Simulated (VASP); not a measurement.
# Si (Fd-3m) in VASP: single point with B3LYP

Aim: the single point of Si with B3LYP.

Program: VASP 6.6.1. These are calculated values, not measurements. Logs are shortened: lines on timing, memory, paths and dates and some standing lists are left out, and cuts for length are marked.

**1. The cell of the first run**

The structure is cubic, space group Fd-3m (No. 227). The conventional cell has a = 5.433 Å, b = 5.433 Å, c = 5.433 Å, α = 90.00°, β = 90.00°, γ = 90.00°. Within 3.1 Å of Si (site symmetry -43m) lie 4 Si at 2.35 Å.

**2. Single point, B3LYP**

File POSCAR:

```
Si
1.0
    0.0000000000      2.7164926590      2.7164926590
    2.7164926590      0.0000000000      2.7164926590
    2.7164926590      2.7164926590      0.0000000000
Si
2
Direct
    0.0000000000      0.0000000000      0.0000000000
    0.2500000000      0.2500000000      0.2500000000
```

File INCAR.step1:

```
SYSTEM = Si
  PREC = Accurate
  ENCUT = 520
  EDIFF = 1E-5
  ISMEAR = -1
  SIGMA = 0.01
  LREAL = .False.
  LASPH = .True.
  NELM = 100
  ALGO = Normal
  ISIF = 2
  LWAVE = .True.
  LCHARG = .False.
  NBANDS = 11
  GGA = PE
  LUSENCCL = .False.
```

File INCAR.step2:

```
SYSTEM = Si
  PREC = Accurate
  ENCUT = 520
  EDIFF = 1E-7
  ISMEAR = -1
  SIGMA = 0.01
  LREAL = .False.
  LASPH = .True.
  NELM = 100
  ALGO = Normal
  ISIF = 2
  LWAVE = .False.
  LCHARG = .False.
  GGA = B3
  LHFCALC = .True.
  AEXX = 0.2
  AGGAX = 0.72
  AGGAC = 0.81
  ALDAC = 0.19
  PRECFOCK = Normal
  NBANDS = 11
  ISTART = 1
  LUSENCCL = .False.
```

File KPOINTS:

```
regular mesh
0
Gamma
  6 6 6
  0 0 0
```

Potentials or basis: VASP PAW PBE potentials, release 64 (Si).

Run with:

```
$ cat potpaw_PBE.64/Si/POTCAR > POTCAR
$ cp INCAR.step1 INCAR
$ mpirun -np 1 vasp_std > vasp.out
$ cp INCAR.step2 INCAR
$ mpirun -np 1 vasp_std > vasp.out
```

OUTCAR:

```text
SYSTEM = Si
   PREC = Accurate
   ENCUT = 520
   EDIFF = 1E-7
   ISMEAR = -1
   LREAL = .False.
   LASPH = .True.
   NELM = 100
   ISIF = 2
   GGA = B3
   LHFCALC = .True.
   AEXX = 0.2
   PRECFOCK = Normal
   ISTART = 1

 ion  position               nearest neighbor table
   1  0.000  0.000  0.000-   2 2.35   2 2.35   2 2.35   2 2.35
   2  0.250  0.250  0.250-   1 2.35   1 2.35   1 2.35   1 2.35

  LATTYP: Found a face centered cubic cell.
 ALAT       =     5.4329853180

  Lattice vectors:

 A1 = (   0.0000000000,   2.7164926590,   2.7164926590)
 A2 = (   2.7164926590,   0.0000000000,   2.7164926590)
 A3 = (   2.7164926590,   2.7164926590,   0.0000000000)

Analysis of symmetry for initial positions (statically):
=====================================================================
 Subroutine PRICEL returns:
 Original cell was already a primitive cell.

 Routine SETGRP: Setting up the symmetry group for a
 face centered cubic supercell.

 Subroutine GETGRP returns: Found 48 space group operations
 (whereof 24 operations were pure point group operations)
 out of a pool of 48 trial point group operations.

The static configuration has the point symmetry T_d .
 The point group associated with its full space group is O_h .

Analysis of symmetry for dynamics (positions and initial velocities):
=====================================================================
 Subroutine PRICEL returns:
 Original cell was already a primitive cell.

 Routine SETGRP: Setting up the symmetry group for a
 face centered cubic supercell.

 Subroutine GETGRP returns: Found 48 space group operations
 (whereof 24 operations were pure point group operations)
 out of a pool of 48 trial point group operations.

The dynamic configuration has the point symmetry T_d .
 The point group associated with its full space group is O_h .

 Subroutine INISYM returns: Found 48 space group operations
 (whereof 24 operations are pure point group operations),
 and found     1 'primitive' translations

----------------------------------------------------------------------------------------

                                     Primitive cell

  volume of cell :      40.0918

  direct lattice vectors                    reciprocal lattice vectors
     0.000000000  2.716492659  2.716492659    -0.184060869  0.184060869  0.184060869
     2.716492659  0.000000000  2.716492659     0.184060869 -0.184060869  0.184060869
     2.716492659  2.716492659  0.000000000     0.184060869  0.184060869 -0.184060869

  length of vectors
     3.841700760  3.841700760  3.841700760     0.318802777  0.318802777  0.318802777

  position of ions in fractional coordinates (direct lattice)
     0.000000000  0.000000000  0.000000000
     0.250000000  0.250000000  0.250000000

  ion indices of the primitive-cell ions
   primitive index   ion index
                 1           1
                 2           2

----------------------------------------------------------------------------------------

 KPOINTS: regular mesh

Automatic generation of k-mesh.
 Grid dimensions read from file:
 generate k-points for:    6    6    6

 Generating k-lattice:

  Cartesian coordinates                     Fractional coordinates (reciprocal lattice)
    -0.030676812  0.030676812  0.030676812     0.166666667  0.000000000  0.000000000
     0.030676812 -0.030676812  0.030676812     0.000000000  0.166666667  0.000000000
     0.030676812  0.030676812 -0.030676812     0.000000000  0.000000000  0.166666667

  Length of vectors
     0.053133796  0.053133796  0.053133796

  Shift w.r.t. Gamma in fractional coordinates (k-lattice)
     0.000000000  0.000000000  0.000000000

 Subroutine IBZKPT returns following result:
 ===========================================

 Found     16 irreducible k-points:

 Following reciprocal coordinates:
            Coordinates               Weight
  0.000000  0.000000  0.000000      1.000000
  0.166667  0.000000  0.000000      8.000000
  0.333333  0.000000  0.000000      8.000000
  0.500000  0.000000  0.000000      4.000000
  0.166667  0.166667  0.000000      6.000000
  0.333333  0.166667  0.000000     24.000000
[... 8 lines left out ...]
 -0.333333  0.333333  0.166667     24.000000
 -0.333333  0.500000  0.166667     12.000000
   k-points           NKPTS =     16   k-points in BZ     NKDIM =    216   number of bands    NBANDS=     11
   number of dos      NEDOS =    301   number of ions     NIONS =      2
   total plane-waves  NPLWV =  27000
   dimension x,y,z NGX =    30 NGY =   30 NGZ =   30
   dimension x,y,z NGXF=    60 NGYF=   60 NGZF=   60
   ions per type =               2
   NGX,Y,Z   is equivalent  to a cutoff of  12.98, 12.98, 12.98 a.u.
   NGXF,Y,Z  is equivalent  to a cutoff of  25.96, 25.96, 25.96 a.u.
 SYSTEM =  Si
   PREC   = accura    normal or accurate (medium, high low for compatibility)
   ISTART =      1    job   : 0-new  1-cont  2-samecut
   ICHARG =      0    charge: 1-file 2-atom 10-const
   ISPIN  =      1    spin polarized calculation?
   LNONCOLLINEAR =      F non collinear calculations
   LSORBIT =      F    spin-orbit coupling
   LASPH  =      T    aspherical Exc in radial PAW
   ENCUT  =  520.0 eV  38.22 Ry    6.18 a.u.   7.14  7.14  7.14*2*pi/ulx,y,z
   NELM   =    100;   NELMIN=  2; NELMDL=  0     # of ELM steps
   EDIFF  = 0.1E-06   stopping-criterion for ELM
   LREAL  =      F    real-space projection
   EDIFFG = 0.1E-05   stopping-criterion for IOM
   NSW    =      0    number of steps for IOM
   IBRION =     -1    ionic relax: 0-MD 1-quasi-New 2-CG
   NFREE  =      0    steps in history (QN), initial steepest desc. (CG)
   ISIF   =      2    stress and relaxation
   ISYM   =      3    0-nonsym 1-usesym 2-fastsym
   POTIM  = 0.5000    time-step for ionic-motion
   TEBEG  =    0.0;   TEEND  =   0.0 temperature during run
   PSTRESS=    0.0 pullay stress
   NELECT =       8.0000    total number of electrons
   NUPDOWN=      -1.0000    fix difference up-down
   EMIN   =  10.00;   EMAX   =-10.00  energy-range for DOS
   EFERMI =   0.00;   METHOD = LEGACY
   ISMEAR =    -1;   SIGMA  =   0.01  broadening in eV -4-tet -1-fermi 0-gaus
   EFERMI_NEDOS =   21; number of points for ismear=-14 and -15
   IALGO  =     38    algorithm
   IMIX   =      1    mixing-type and parameters
     AMIX     =   0.40;   BMIX     =  1.00
     AMIX_MAG =   1.60;   BMIX_MAG =  1.00
  volume/ion in A,a.u.               =      20.05       135.28
  Fermi-wavevector in a.u.,A,eV,Ry     =   0.956650  1.807806 12.451763  0.915179
  Thomas-Fermi vector in A             =   2.085597
   LORBIT       =      0    0 simple, 1 ext, 2 COOP (PROOUT), +10 PAW based schemes
   GGA     = B3    functional components
   LHFCALC =     T    Hartree Fock is set to
   PRECFOCK=normal    Normal, Fast or Accurate (Low or Medium for compatibility)
   ENCUT4O =  -1.0   cutoff for four orbital integrals eV
   NKREDX  =     1    reduce k-point grid by
   NKREDY  =     1    reduce k-point grid by
   NKREDZ  =     1    reduce k-point grid by
   AEXX    =    0.2000 exact exchange contribution
   HFSCREEN=    0.0000 screening length (either q_TF or 0.3 A-1)
   HFSCREENC=   0.0000 screening length for correlation (either q_TF or 0.3 A-1)
   ENCUTFOCK=  -1.0 apply spherical cutoff to Coloumb kernel
   IVDW    =     0    specifies the selected vdW correction
   LEPSILON=     F    determine dielectric tensor
   LRPA    =     F    only Hartree local field effects (RPA)
 non-spin polarized calculation
  energy-cutoff  :      520.00
  volume of cell :       40.09
 maximum number of plane-waves:      1106
 NGX is ok and might be reduce to    30
  NGX = 24; NGY = 24; NGZ = 24

 number of electron       8.0000000 magnetization

 Free energy of the ion-electron system (eV)
  ---------------------------------------------------
  ext. energy  EPLUGINS =         0.00000000
  ---------------------------------------------------
  free energy    TOTEN  =       -11.83481734 eV

  energy without entropy =      -11.83481734  energy(sigma->0) =      -11.83481734

 E-fermi :   5.6615     XC(G=0):  -7.3909

 val. band max:        5.4472705754   @ k =   0.0000   0.0000   0.0000
 cond. band min:       7.4116684008   @ k =   0.3333   0.3333   0.0000
 fundamental gap:      1.9643978254
 Fermi energy:         5.6615385768

 k-point     1 :       0.0000    0.0000    0.0000
  band No.  band energies     occupation
      1      -7.5521      2.00000
      2       5.4473      2.00000
      3       5.4473      2.00000
      4       5.4473      2.00000
      5       9.3222      0.00000
      6       9.3222      0.00000
      7       9.3222      0.00000
      8      10.0808      0.00000
      9      14.8175      0.00000
     10      14.8175      0.00000
     11      14.9613      0.00000

 k-point     2 :       0.1667    0.0000    0.0000
  band No.  band energies     occupation
      1      -7.1635      2.00000
      2       2.9364      2.00000
      3       4.9918      2.00000
      4       4.9918      2.00000
      5       9.0662      0.00000
      6       9.9957      0.00000
      7       9.9957      0.00000
      8      12.2680      0.00000
      9      14.1495      0.00000
     10      14.1495      0.00000
     11      16.1480      0.00000

 k-point     3 :       0.3333    0.0000    0.0000
  band No.  band energies     occupation
      1      -6.0720      2.00000
      2      -0.2996      2.00000
      3       4.3926      2.00000
      4       4.3926      2.00000
      5       8.4385      0.00000
      6      10.3502      0.00000
      7      10.3502      0.00000
      8      14.9258      0.00000
      9      15.0817      0.00000
     10      15.0817      0.00000
     11      16.1539      0.00000
[... 155 lines left out ...]
 k-point    15 :      -0.3333    0.3333    0.1667
  band No.  band energies     occupation
      1      -4.0315      2.00000
      2      -1.9950      2.00000
      3       1.2321      2.00000
      4       2.5725      2.00000
      5      10.1618      0.00000
      6      10.3777      0.00000
      7      13.0675      0.00000
      8      13.5423      0.00000
      9      14.5936      0.00000
     10      18.3203      0.00000
     11      19.1708      0.00000

 k-point    16 :      -0.3333    0.5000    0.1667
  band No.  band energies     occupation
      1      -2.9503      2.00000
      2      -2.9503      2.00000
      3       1.6320      2.00000
      4       1.6320      2.00000
      5       9.5299      0.00000
      6       9.5299      0.00000
      7      13.7773      0.00000
      8      13.7773      0.00000
      9      17.7613      0.00000
     10      17.7613      0.00000
     11      20.2074      0.00000

------------------------ aborting loop because EDIFF is reached ----------------------------------------

  FORCE on cell =-STRESS in cart. coord.  units (eV):
  Direction    XX          YY          ZZ          XY          YZ          ZX
  --------------------------------------------------------------------------------------
  -------------------------------------------------------------------------------------
  Total        0.6868585      0.6868585      0.6868585     -0.0000000     -0.0000000      0.0000000
  in kB       27.4487296     27.4487296     27.4487296     -0.0000000     -0.0000000      0.0000000
  external PRESSURE =      27.4487296 kB  Pullay stress =       0.0000000 kB

 VOLUME and BASIS-vectors are now :
 -----------------------------------------------------------------------------
  energy-cutoff  :      520.00
  volume of cell :       40.09
      direct lattice vectors                 reciprocal lattice vectors
     0.000000000  2.716492659  2.716492659    -0.184060869  0.184060869  0.184060869
     2.716492659  0.000000000  2.716492659     0.184060869 -0.184060869  0.184060869
     2.716492659  2.716492659  0.000000000     0.184060869  0.184060869 -0.184060869

 POSITION                                       TOTAL-FORCE (eV/Angst)
 -----------------------------------------------------------------------------------
      0.00000      0.00000      0.00000        -0.000000     -0.000000     -0.000000
      1.35825      1.35825      1.35825         0.000000      0.000000      0.000000
 -----------------------------------------------------------------------------------
    total drift:                               -0.000000      0.000000     -0.000000

  FREE ENERGIE OF THE ION-ELECTRON SYSTEM (eV)
  ---------------------------------------------------
  free  energy   TOTEN  =       -11.8348173426 eV

  energy  without entropy=      -11.8348173426  energy(sigma->0) =      -11.83481734
```

It took 23 min on 1 × NVIDIA H100 80GB with 1 thread of AMD EPYC 7R13 (Zen 3), shared host; peak memory 1.2 GiB.

Results:

- Free energy: -11.8348 eV
- Pressure: 2.7 GPa
- Band gap on the k mesh: 1.96 eV (least direct gap 3.87 eV)

Caveat: the PAW data sets were made with another functional, which shifts forces and pressure a little. A k mesh can miss the band edges.
